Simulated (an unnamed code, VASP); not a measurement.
**YN: VASP beside the unnamed code**

Wanted: the spread between two codes on one cell, functional and k mesh.

Program: the unnamed code. Level of theory: plane waves, with VASP 6.6.1 beside it; single point at PBE. Results are calculated unless marked as measured.

### 1. Set-up

The structure is cubic, space group Fm-3m (No. 225). Conventional cell: a = 4.877 Å, b = 4.877 Å, c = 4.877 Å, α = 90.00°, β = 90.00°, γ = 90.00°. Nearest to Y lie 6 N at 2.44 Å. Nearest to N lie 6 Y at 2.44 Å. Farther neighbours and most contacts between anions are not listed.

Coordinates:

```
Y N
1.0
     0.00000    2.43850    2.43850
     2.43850    0.00000    2.43850
     2.43850    2.43850    0.00000
Y N
1 1
Direct
  0.00000 0.00000 0.00000
  0.50000 0.50000 0.50000
```

### 2. VASP: single point, PBE

A single point gives forces, pressure and levels at one fixed geometry, so differences don't come from the geometry; what else differs is listed under the comparison.

Lines of VASP's logs that name or quote its potential files are left out.

The input, INCAR:

```
SYSTEM = YN
PREC = Accurate
ENCUT = 520
EDIFF = 1E-07
NELM = 100
ISMEAR = 0
SIGMA = 0.01
LREAL = .FALSE.
ALGO = Normal
GGA = PE
NBANDS = 14
LORBIT = 11
LWAVE = .FALSE.
LCHARG = .FALSE.
KPAR = 2
```

The input, POSCAR:

```
YN
1.0
    0.0000000000      2.4385000000      2.4385000000
    2.4385000000      0.0000000000      2.4385000000
    2.4385000000      2.4385000000      0.0000000000
Y N
1 1
Direct
    0.0000000000      0.0000000000      0.0000000000
    0.5000000000      0.5000000000      0.5000000000
```

The input, KPOINTS:

```
Automatic mesh
0
Gamma
7 7 7
0 0 0
```

Potentials, in the order of the species: Y_sv and N (PBE family, release 64).

The run is started by

```sh
$ mpirun -np 2 vasp_std
```

Numbers of over 12 decimals in the logs are rounded to 6 here.

The log of the run:

```text
[banner, memory and clock lines left out]
running    2 mpi-ranks, on    1 nodes
 distrk:  each k-point on    1 cores,    2 groups
 distr:  one band on    1 cores,    1 groups

 POSCAR found type information on POSCAR Y N
 POSCAR found :  2 types and       2 ions
 LDA part: xc-table for (Slater+PW92), standard interpolation
 POSCAR, INCAR and KPOINTS ok, starting setup
 FFT: planning ... GRIDC
 FFT: planning ... GRID_SOFT
 FFT: planning ... GRID
 WAVECAR not read
 entering main loop
       N       E                     dE             d eps       ncg     rms          rms(c)
DAV:   1     0.538174472430E+02    0.53817E+02   -0.85295E+03   560   0.115E+03
DAV:   2    -0.187634651677E+02   -0.72581E+02   -0.65976E+02   732   0.240E+02
DAV:   3    -0.218456011440E+02   -0.30821E+01   -0.30667E+01   666   0.417E+01
DAV:   4    -0.219158149278E+02   -0.70214E-01   -0.70190E-01   658   0.629E+00
DAV:   5    -0.219188007265E+02   -0.29858E-02   -0.29857E-02   716   0.101E+00    0.314E+01
DAV:   6    -0.184344408165E+02    0.34844E+01   -0.10111E+01   634   0.265E+01    0.335E+01
DAV:   7    -0.182457286378E+02    0.18871E+00   -0.86313E-01   658   0.707E+00    0.242E+01
DAV:   8    -0.182412922141E+02    0.44364E-02   -0.28247E-01   780   0.475E+00    0.971E+00
DAV:   9    -0.182200625654E+02    0.21230E-01   -0.36653E-02   662   0.188E+00    0.135E+00
DAV:  10    -0.182205623342E+02   -0.49977E-03   -0.24678E-03   662   0.431E-01    0.478E-01
DAV:  11    -0.182206177572E+02   -0.55423E-04   -0.15489E-04   634   0.118E-01    0.127E-01
DAV:  12    -0.182206209153E+02   -0.31581E-05   -0.27917E-05   642   0.404E-02    0.130E-02
DAV:  13    -0.182206214971E+02   -0.58182E-06   -0.99906E-07   806   0.989E-03    0.615E-03
DAV:  14    -0.182206214749E+02    0.22221E-07   -0.83632E-08   376   0.251E-03
   1 F= -.18220621E+02 E0= -.18220621E+02  d E =-.113279E-20
```

OUTCAR, selected parts (step 2):

```text
ion  position               nearest neighbor table
   1  0.000  0.000  0.000-   2 2.44   2 2.44   2 2.44   2 2.44   2 2.44   2 2.44
   2  0.500  0.500  0.500-   1 2.44   1 2.44   1 2.44   1 2.44   1 2.44   1 2.44

  LATTYP: Found a face centered cubic cell.
 ALAT       =     4.8770000000

 Subroutine GETGRP returns: Found 48 space group operations
 (whereof 48 operations were pure point group operations)

The static configuration has the point symmetry O_h .

 Found     20 irreducible k-points:

   k-points           NKPTS =     20   k-points in BZ     NKDIM =     20   number of bands    NBANDS=     14

   dimension x,y,z NGX =    28 NGY =   28 NGZ =   28
   dimension x,y,z NGXF=    56 NGYF=   56 NGZF=   56

   ENCUT  =  520.0 eV  38.22 Ry    6.18 a.u.   6.41  6.41  6.41*2*pi/ulx,y,z

   NELECT =      16.0000    total number of electrons

 k-points in reciprocal lattice and weights: Automatic mesh
   0.00000000  0.00000000  0.00000000       0.003
   0.14285714  0.00000000  0.00000000       0.023
   0.28571429  0.00000000  0.00000000       0.023
   0.42857143  0.00000000  0.00000000       0.023
   0.14285714  0.14285714  0.00000000       0.017
   0.28571429  0.14285714  0.00000000       0.070
   0.42857143  0.14285714  0.00000000       0.070
  -0.42857143  0.14285714  0.00000000       0.070
  -0.28571429  0.14285714  0.00000000       0.070
[...]
-0.42857143  0.42857143  0.14285714       0.070
  -0.28571429  0.42857143  0.14285714       0.070

 average (electrostatic) potential at core
       1 -34.5263       2 -62.5864

 E-fermi :   4.2669

 k-point     1 :       0.0000    0.0000    0.0000
  band No.  band energies     occupation
    ...
      4     -16.2413      2.00000
      5      -8.7281      2.00000
      6       4.2050      2.00000
      7       4.2050      2.00000
      8       4.2050      2.00000
      9       7.3489      0.00000
     10       7.3489      0.00000
     11       7.3489      0.00000
     12       8.4214      0.00000
     13       9.3471      0.00000
    ...

 k-point     2 :       0.1429    0.0000    0.0000
  band No.  band energies     occupation
    ...
      4     -16.2577      2.00000
      5      -8.3806      2.00000
      6       3.0797      2.00000
      7       3.5773      2.00000
      8       3.5773      2.00000
      9       7.4950      0.00000
     10       7.8346      0.00000
     11       7.8346      0.00000
     12       9.4927      0.00000
     13      10.3249      0.00000
    ...

 k-point     3 :       0.2857    0.0000    0.0000
  band No.  band energies     occupation
    ...
      4     -16.2939      2.00000
      5      -7.6268      2.00000
      6       1.3627      2.00000
      7       2.6001      2.00000
      8       2.6001      2.00000
      9       8.1088      0.00000
     10       9.0480      0.00000
     11       9.0480      0.00000
     12      11.1730      0.00000
     13      12.3201      0.00000
    ...

  Total        0.5146789      0.5146789      0.5146789      0.0000000      0.0000000      0.0000000
  in kB       28.4347020     28.4347020     28.4347020      0.0000000      0.0000000      0.0000000
  external PRESSURE =      28.4347020 kB  Pullay stress =       0.0000000 kB

  energy-cutoff  :      520.00
  volume of cell :       29.00
      direct lattice vectors                 reciprocal lattice vectors
     0.000000000  2.438500000  2.438500000    -0.205044084  0.205044084  0.205044084
     2.438500000  0.000000000  2.438500000     0.205044084 -0.205044084  0.205044084
     2.438500000  2.438500000  0.000000000     0.205044084  0.205044084 -0.205044084

 POSITION                                       TOTAL-FORCE (eV/Angst)
 -----------------------------------------------------------------------------------
      0.00000      0.00000      0.00000         0.000000      0.000000      0.000000
      2.43850      2.43850      2.43850        -0.000000      0.000000     -0.000000
 -----------------------------------------------------------------------------------
    total drift:                                0.000000      0.000000      0.000000

  FREE ENERGIE OF THE ION-ELECTRON SYSTEM (eV)
  ---------------------------------------------------
  free  energy   TOTEN  =       -18.2206214749 eV

  energy  without entropy=      -18.2206214749  energy(sigma->0) =      -18.22062147

 total charge
# of ion       s       p       d       f       tot
--------------------------------------------------
    1        2.195   6.548   1.072   0.096   9.910
    2        1.245   2.419   0.000   0.000   3.663
--------------------------------------------------
tot          3.440   8.966   1.072   0.096  13.573

[... 3 further parts left out ...]
```

The run ends at a pressure of 2.84 GPa.

### 3. The unnamed code: single point, PBE

The unnamed code runs on its default PAW (the set named soft_2) files.

The same cell, functional, mesh and smearing now go to the unnamed code, which takes its cutoff from its data sets.

The input, input.yaml:

```yaml
crystal:
  lattice:
    - [0.0, 2.4385, 2.4385]
    - [2.4385, 0.0, 2.4385]
    - [2.4385, 2.4385, 0.0]
  atoms:
    - { symbol: "Y", position: [0.0, 0.0, 0.0] }
    - { symbol: "N", position: [0.5, 0.5, 0.5] }
hamiltonian:
  xc: pbe
  pseudopotentials: { kind: paw }
kpoints:
  mp_grid: { grid: [7, 7, 7] }
scf:
  occupations: { method: gaussian, width: 0.01 }
  n_extra_bands: 4
output:
  forces: true
  stress: true
  eigenvalues: true
```

The run is started by

```sh
$ dft run input.yaml --threads 2 --pin off --max-ram 4608MiB --backend cpu --events-out ev --progress --plain --runs-dir out
```

The log of the run:

```text
scf.n_extra_bands = 4 over 8 filled bands (N_el = 16.0): the run solves 12 bands
Engine: dft, aarch64-unknown-linux-gnu
Pseudopotentials: kind: paw
Pseudopotential: Y, paw, valence charge 11, recommended cutoff 420 eV (normal), Y.paw
Pseudopotential: N, paw, valence charge 5, recommended cutoff 420 eV (normal), N.paw
Functional definition: PBE
  parameter kappa = 0.804
  parameter beta = 0.066725
  exchange = pbe_x(kappa = kappa, mu = beta*pi^2/3)
  correlation = pbe_c(beta = beta)
Crystal: 2 atoms, lattice volume = 29.000 Å³
Basis set: ecut = 420 eV, 537 PW (Γ), exchange–correlation on 48×48×48 points (8 copies of the dense FFT grid, shifted against one another)
Bands: 12, of which v1, the nominal top of the filled ones, is band 8 counted from 1 (7 counted from 0)
Symmetry: 48 space group operations
Space group: Fm-3m (ITA 225), of the structure as read, at distance tolerance 3.1e-5 Å
k-points: 20 of 343
Non-local potential: Y, projectors of the file, l = 0: 3, l = 1: 2, l = 2: 2, l = 3: 1
Non-local potential: N, projectors of the file, l = 0: 2, l = 1: 2, l = 2: 1
PAW form: soft (Blöchl's): semilocal exchange-correlation on the pseudo side does not see the compensation charge
PAW one-centre angular grid: Y, 590 points (default); XC on 64 Gauss nodes
PAW one-centre angular grid: N, 110 points (default); XC on 64 Gauss nodes
Initial density: superposition of atomic densities (neutral atoms: chi_scale 0, normalization atom), corrected by the library's trained network
Initial wavefunctions: pseudopotential atomic-orbital guess
Functional: x = pbe(κ = 0.804, μ = 0.219515), c = pbe(β = 0.066725)
SCF iter   1: F=—  HF=-4236.072142 eV  |F-HF|=—  |Δ(HF+E_count)|=         —  Δρ=7.06e-4  dr2=1.82e-4  ethr=1.77e-3  ⟨swp⟩=5.8  Hψ=1283  notcnv=0
preconditioner: auto → none  [insulator: Δε(μ)=0.280 eV  Ē_g=17.028 eV  σ=0.010 eV  W_gap=1.00  n_scr=8 (ndim 8)  ℏωp=25.8 eV  f_vac=0.000  D(μ)=0.00/eV (n_scr^D=0)  ε∞_Penn≈3.3]
SCF iter   2: F=—  HF=-4236.072015 eV  |F-HF|=—  |Δ(HF+E_count)|=   1.27e-4  Δρ=2.38e-4  dr2=8.80e-6  ethr=1.14e-6  ⟨swp⟩=2.4  Hψ=664  notcnv=0
SCF iter   3: F=—  HF=-4236.072029 eV  |F-HF|=—  |Δ(HF+E_count)|=   1.41e-5  Δρ=9.39e-5  dr2=9.16e-7  ethr=5.50e-8  ⟨swp⟩=2.1  Hψ=312  notcnv=0
iter 4 did not close the SCF: its close was put off for the readings that it lacked (scf_convergence_deferred on its scf_iter line)
SCF iter   4: F=-4236.072033 eV  HF=-4236.072032 eV  |F-HF|=6.74e-8  |Δ(HF+E_count)|=   3.27e-6  Δρ=1.44e-5  dr2=2.29e-8  ethr=5.73e-9  ⟨swp⟩=2.5  Hψ=364  notcnv=0
iter 5 did not close the SCF: its close was put off for the readings that it lacked (scf_convergence_deferred on its scf_iter line)
SCF iter   5: F=-4236.072033 eV  HF=-4236.072033 eV  |F-HF|=7.37e-10  |Δ(HF+E_count)|=   7.26e-8  Δρ=2.60e-6  dr2=8.18e-10  ethr=1.43e-10  ⟨swp⟩=2.5  Hψ=377  notcnv=0
SCF iter   6: F=-4236.072033 eV  HF=-4236.072033 eV  |F-HF|=9.09e-13  |Δ(HF+E_count)|=  9.90e-10  Δρ=1.24e-7  dr2=2.70e-12  ethr=5.11e-12  ⟨swp⟩=1.0  Hψ=703  notcnv=0
SCF 1 converged in 6 iterations: F = -4236.072033 eV  dr2 = 2.70e-12
  greatest PAW one-centre occupation: 0.993 electrons in one spin orbital (limit 2), on the Y atom at site 0 (counted from 0), in its partial waves of l = 0
SCF converged after 6 iterations
Free energy (F): -4236.072033 eV
Harris-Foulkes:  -4236.072033 eV  (|F-HF|=9.09e-13)
Internal energy: -4236.072033 eV  (E = F + TS)
E sigma→0 (E₀):  -4236.072033 eV
Fermi energy:    12.215865 eV
--- Per-component energies (eV) ---
  E_band       = -48.101361
  E_kinetic    = 437.882550
  E_local      = -600.808865  (includes V_loc(G=0)·N_el)
  E_nonlocal   = 94.791666
  E_hartree    = 185.264516
  E_xc         = -235.856303
  E_vxc        = -278.686496  (∫ρ·V_xc dr)
  E_paw        = -2952.175391  (= ΣΔE_a)
  E_vpaw       = -71.809322  (= ΣTr[D̂ρ^β])
  E_aug_tail   = 0.000095  (compensation charges beyond the density's cutoff)
  E_ewald      = -1165.170300
  E_smearing   = -0.000000  (= −TS)
  E_closure    = -0.000000  (closes the sum)
  Σ components = -4236.072033   (vs F -4236.072033, Δ=0.00e0)
--- Forces (eV/Å), atoms counted from 1 ---
  atom   1  Y     -0.00000000     0.00000000    -0.00000000
  atom   2  N      0.00000000    -0.00000000     0.00000000
  max |Σ_I F_I| component: 1.07e-29 eV/Å
--- Stress (GPa, compression-positive) ---
        3.031022       0.000000      -0.000000
        0.000000       3.031022      -0.000000
        0.000000      -0.000000       3.031022
  P = ⅓ Tr σ = 3.0310 GPa (30.310 kbar)
--- Band table (eV; the first three rows and the last of 20) ---
  k-point 0: bands = [... 4 lower, -0.8275, 12.0805, 12.0805, 12.0805, 15.2282, 15.2282, 15.2282, 16.3144]
  k-point 1: bands = [... 4 lower, -0.4842, 10.9591, 11.4519, 11.4519, 15.3754, 15.7142, 15.7142, 17.3809]
  k-point 2: bands = [... 4 lower, 0.2598, 9.2479, 10.4736, 10.4736, 15.9890, 16.9279, 16.9279, 19.0519]
  k-point 19: bands = [... 4 lower, 0.1362, 9.7363, 10.5062, 10.5396, 15.5602, 16.8754, 19.6182, 19.7293]
```

Elapsed: 0.81 s, on 2 threads of Arm Neoverse N1, shared host; peak memory 0.27 GiB.

In the SCF lines HF is the Harris–Foulkes energy and dr2 the Hartree energy of the density residual, in eV; the loop may stop once dr2 is under the threshold and the program's other checks hold. Hψ counts applications of the Hamiltonian.

The run ends at a pressure of 3.03 GPa.

### 4. Comparison

Known differences besides the PAW data sets themselves: the cutoff is 420 eV in the unnamed code and 520 eV in VASP; VASP leaves aspherical gradient terms in its spheres out (LASPH is not set), the unnamed code keeps them. Total energies have different zeros and are not compared.

The two programs side by side:

```
              quantity  unnamed  VASP  difference
        pressure (GPa)    3.03   2.84       +0.19
gap on the k mesh (eV)   0.271  0.268      +0.003
```

The unnamed code's pressure holds a Pulay correction of 0.28 GPa; VASP's holds none.

### 5. What came out

```json
{"difference in gap on the k mesh (single point, PBE)": "0.0030 eV"}
```

In words: The difference in gap on the k mesh is 0.0030 eV (single point, PBE), within the 0.08 eV picked in this series as the mark of a large difference. Differences of this kind measure data sets and numerical settings, not the functional's error against experiment.

[Lines on the potential files, build, host, timing and source positions are cut from VASP's logs without a mark.]

[Logs are printed without paths, hosts, clocks, repeated set-up lines and the standing remarks that a program may print on its own settings, such as how far it seeks lower states.]

[Hosts, paths, dates, database ids (printed as entryN), source tags and the programs' standing remarks are cut or masked in the printed files.]
